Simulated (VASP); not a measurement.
# OsRu (P-6m2) in VASP: single point with PBEsol

Aim: the single point of OsRu with PBEsol.

Everything below comes from runs of VASP 6.6.1. Logs are shortened: lines on timing, memory, paths and dates and some standing lists are left out, and cuts for length are marked.

## (1) The cell of the first run

It takes space group P-6m2 (No. 187, hexagonal). The conventional cell has a = 2.727 Å, b = 2.727 Å, c = 4.300 Å, α = 90.00°, β = 90.00°, γ = 120.00°. Ru (site symmetry -6m2) has 6 Os at 2.66 Å and 6 Ru at 2.73 Å within 3.5 Å. Os (site symmetry -6m2) has 6 Ru at 2.66 Å and 6 Os at 2.73 Å within 3.5 Å.

## (2) Single point, PBEsol

INCAR reads:

```
SYSTEM = OsRu
PREC = Accurate
ENCUT = 520
EDIFF = 1E-7
ISMEAR = 0
SIGMA = 0.15
LREAL = .False.
LASPH = .True.
NELM = 80
ALGO = Normal
ISIF = 2
LWAVE = .False.
LCHARG = .False.
GGA = PS
NBANDS = 18
```

KPOINTS reads:

```
Automatic mesh
0
Gamma
  9 9 5
  0 0 0
```

POSCAR reads:

```
OsRu
1.0
    2.7270104600      0.0000000000      0.0000000000
   -1.3635052300      2.3616603300      0.0000000000
    0.0000000000      0.0000000000      4.3003200600
Ru Os
1 1
Direct
    0.3333333318      0.6666666709      0.0000000000
    0.6666666682      0.3333333291      0.5000000000
```

Potentials or basis: VASP PAW PBE potentials, release 64 (Ru_pv, Os).

Launch:

```
cat potpaw_PBE.64/Ru_pv/POTCAR potpaw_PBE.64/Os/POTCAR > POTCAR
mpirun -np 1 vasp_std > vasp.out
```

OUTCAR:

```text
SYSTEM = OsRu
   PREC = Accurate
   ENCUT = 520
   EDIFF = 1E-7
   ISMEAR = 0
   LREAL = .False.
   LASPH = .True.
   NELM = 80
   ISIF = 2
   GGA = PS

 ion  position               nearest neighbor table
   1  0.333  0.667  0.000-   2 2.66   2 2.66   2 2.66   2 2.66   2 2.66   2 2.66
   2  0.667  0.333  0.500-   1 2.66   1 2.66   1 2.66   1 2.66   1 2.66   1 2.66

  LATTYP: Found a hexagonal cell.
 ALAT       =     2.7270104600
 C/A-ratio  =     1.5769356675

  Lattice vectors:

 A1 = (   2.7270104600,   0.0000000000,   0.0000000000)
 A2 = (  -1.3635052300,   2.3616603300,   0.0000000000)
 A3 = (   0.0000000000,   0.0000000000,   4.3003200600)

Analysis of symmetry for initial positions (statically):
=====================================================================
 Subroutine PRICEL returns:
 Original cell was already a primitive cell.

 Routine SETGRP: Setting up the symmetry group for a
 hexagonal supercell.

 Subroutine GETGRP returns: Found 12 space group operations
 (whereof 12 operations were pure point group operations)
 out of a pool of 24 trial point group operations.

The static configuration has the point symmetry D_3h.

Analysis of symmetry for dynamics (positions and initial velocities):
=====================================================================
 Subroutine PRICEL returns:
 Original cell was already a primitive cell.

 Routine SETGRP: Setting up the symmetry group for a
 hexagonal supercell.

 Subroutine GETGRP returns: Found 12 space group operations
 (whereof 12 operations were pure point group operations)
 out of a pool of 24 trial point group operations.

The dynamic configuration has the point symmetry D_3h.

 Subroutine INISYM returns: Found 12 space group operations
 (whereof 12 operations are pure point group operations),
 and found     1 'primitive' translations

----------------------------------------------------------------------------------------

                                     Primitive cell

  volume of cell :      27.6952

  direct lattice vectors                    reciprocal lattice vectors
     2.727010460  0.000000000  0.000000000     0.366701930  0.211715459  0.000000000
    -1.363505230  2.361660330  0.000000000     0.000000000  0.423430917  0.000000000
     0.000000000  0.000000000  4.300320060     0.000000000  0.000000000  0.232540831

  length of vectors
     2.727010460  2.727010456  4.300320060     0.423430917  0.423430917  0.232540831

  position of ions in fractional coordinates (direct lattice)
     0.333333332  0.666666671  0.000000000
     0.666666668  0.333333329  0.500000000

[... 76 lines left out ...]
   EDIFF  = 0.1E-06   stopping-criterion for ELM
   LREAL  =      F    real-space projection
   EDIFFG = 0.1E-05   stopping-criterion for IOM
   NSW    =      0    number of steps for IOM
   IBRION =     -1    ionic relax: 0-MD 1-quasi-New 2-CG
   NFREE  =      0    steps in history (QN), initial steepest desc. (CG)
   ISIF   =      2    stress and relaxation
   ISYM   =      2    0-nonsym 1-usesym 2-fastsym
   POTIM  = 0.5000    time-step for ionic-motion
   TEBEG  =    0.0;   TEEND  =   0.0 temperature during run
   PSTRESS=    0.0 pullay stress
   NELECT =      22.0000    total number of electrons
   NUPDOWN=      -1.0000    fix difference up-down
   EMIN   =  10.00;   EMAX   =-10.00  energy-range for DOS
   EFERMI =   0.00;   METHOD = LEGACY
   ISMEAR =     0;   SIGMA  =   0.15  broadening in eV -4-tet -1-fermi 0-gaus
   EFERMI_NEDOS =   21; number of points for ismear=-14 and -15
   IALGO  =     38    algorithm
   IMIX   =      4    mixing-type and parameters
     AMIX     =   0.40;   BMIX     =  1.00
     AMIX_MAG =   1.60;   BMIX_MAG =  1.00
  volume/ion in A,a.u.               =      13.85        93.45
  Fermi-wavevector in a.u.,A,eV,Ry     =   1.516168  2.865142 31.276611  2.298766
  Thomas-Fermi vector in A             =   2.625594
   LORBIT       =      0    0 simple, 1 ext, 2 COOP (PROOUT), +10 PAW based schemes
   GGA     = PS    functional components
   LHFCALC =     F    Hartree Fock is set to
   AEXX    =    0.0000 exact exchange contribution
   IVDW    =     0    specifies the selected vdW correction
   LEPSILON=     F    determine dielectric tensor
   LRPA    =     F    only Hartree local field effects (RPA)
 non-spin polarized calculation
 Gauss-broadening in eV      SIGMA  =   0.15
  energy-cutoff  :      520.00
  volume of cell :       27.70
 maximum number of plane-waves:       760
   NGX = 11   NGY = 11   NGZ = 15

 number of electron      22.0000006 magnetization

 Free energy of the ion-electron system (eV)
  ---------------------------------------------------
  ext. energy  EPLUGINS =         0.00000000
  ---------------------------------------------------
  free energy    TOTEN  =       -22.46267971 eV

  energy without entropy =      -22.44583164  energy(sigma->0) =      -22.45425568

 E-fermi :  10.9755     XC(G=0): -14.1898

 val. band max:       10.9663543071   @ k =   0.1111   0.0000   0.4000
 cond. band min:      11.0156199496   @ k =   0.1111   0.1111   0.4000
 fundamental gap:      0.0492656425
 Fermi energy:        10.9754656045

 k-point     1 :       0.0000    0.0000    0.0000
  band No.  band energies     occupation
      1     -32.2343      2.00000
      2     -31.7787      2.00000
      3     -31.7787      2.00000
      4       1.1243      2.00000
      5       4.0963      2.00000
      6       8.0573      2.00000
[... 481 lines left out ...]
      5       5.8696      2.00000
      6       5.9391      2.00000
[... 10 lines left out ...]
     17      21.1150      0.00000
     18      22.9981      0.00000

 [... further k-points ...]

------------------------ aborting loop because EDIFF is reached ----------------------------------------

  FORCE on cell =-STRESS in cart. coord.  units (eV):
  Direction    XX          YY          ZZ          XY          YZ          ZX
  --------------------------------------------------------------------------------------
  -------------------------------------------------------------------------------------
  Total       -1.2176900     -1.2176900     -0.9655329      0.0000000      0.0000000      0.0000000
  in kB      -70.4437226    -70.4437223    -55.8563625      0.0000000      0.0000000      0.0000000
  external PRESSURE =     -65.5812691 kB  Pullay stress =       0.0000000 kB

 VOLUME and BASIS-vectors are now :
 -----------------------------------------------------------------------------
  energy-cutoff  :      520.00
  volume of cell :       27.70
      direct lattice vectors                 reciprocal lattice vectors
     2.727010460  0.000000000  0.000000000     0.366701930  0.211715459  0.000000000
    -1.363505230  2.361660330  0.000000000     0.000000000  0.423430917  0.000000000
     0.000000000  0.000000000  4.300320060     0.000000000  0.000000000  0.232540831

 POSITION                                       TOTAL-FORCE (eV/Angst)
 -----------------------------------------------------------------------------------
     -0.00000      1.57444      0.00000         0.000000      0.000000      0.000000
      1.36351      0.78722      2.15016        -0.000000      0.000000      0.000000
 -----------------------------------------------------------------------------------
    total drift:                                0.000009     -0.000009     -0.000000

  FREE ENERGIE OF THE ION-ELECTRON SYSTEM (eV)
  ---------------------------------------------------
  free  energy   TOTEN  =       -22.4626797090 eV

  energy  without entropy=      -22.4458316423  energy(sigma->0) =      -22.45425568
```

OSZICAR:

```text
N       E                     dE             d eps       ncg     rms          rms(c)
DAV:   1     0.184714740230E+03    0.18471E+03   -0.12841E+04  1296   0.127E+03
DAV:   2    -0.191224023016E+02   -0.20384E+03   -0.19699E+03  1308   0.394E+02
DAV:   3    -0.240316343858E+02   -0.49092E+01   -0.48481E+01  1564   0.633E+01
DAV:   4    -0.240715607424E+02   -0.39926E-01   -0.39871E-01  1676   0.545E+00
DAV:   5    -0.240722379095E+02   -0.67717E-03   -0.67393E-03  1638   0.600E-01    0.215E+01
DAV:   6    -0.226866434315E+02    0.13856E+01   -0.23219E+00  1614   0.135E+01    0.775E+00
DAV:   7    -0.224764343454E+02    0.21021E+00   -0.71541E-01  1642   0.645E+00    0.118E+00
DAV:   8    -0.224642517557E+02    0.12183E-01   -0.23384E-02  1490   0.116E+00    0.417E-01
DAV:   9    -0.224633715812E+02    0.88017E-03   -0.11648E-02  1644   0.865E-01    0.197E-01
DAV:  10    -0.224626754667E+02    0.69611E-03   -0.26805E-03  1502   0.382E-01    0.707E-02
DAV:  11    -0.224626861566E+02   -0.10690E-04   -0.14509E-04  1452   0.838E-02    0.127E-02
DAV:  12    -0.224626794659E+02    0.66907E-05   -0.63592E-06  1566   0.247E-02    0.731E-03
DAV:  13    -0.224626799010E+02   -0.43511E-06   -0.46991E-07  1540   0.511E-03    0.155E-03
DAV:  14    -0.224626797502E+02    0.15085E-06   -0.46422E-08   778   0.164E-03    0.759E-04
DAV:  15    -0.224626797090E+02    0.41140E-07   -0.12653E-08   700   0.150E-03
   1 F= -.22462680E+02 E0= -.22454256E+02  d E =-.168481E-01
```

Wall time 7.3 s (1 thread of Intel Xeon 6975P-C (Granite Rapids), shared host); peak memory 0.15 GiB.

Results:

```
Free energy            : -22.4627 eV
Pressure               : -6.6 GPa
Band gap on the k mesh : zero (band 11 reaches 12.33 eV, above the bottom of band 12 at 9.21 eV)
```

Caveat: the PAW data sets were made with another functional, which shifts forces and pressure a little; spin-orbit coupling is left out, which moves the levels of the heavy elements.
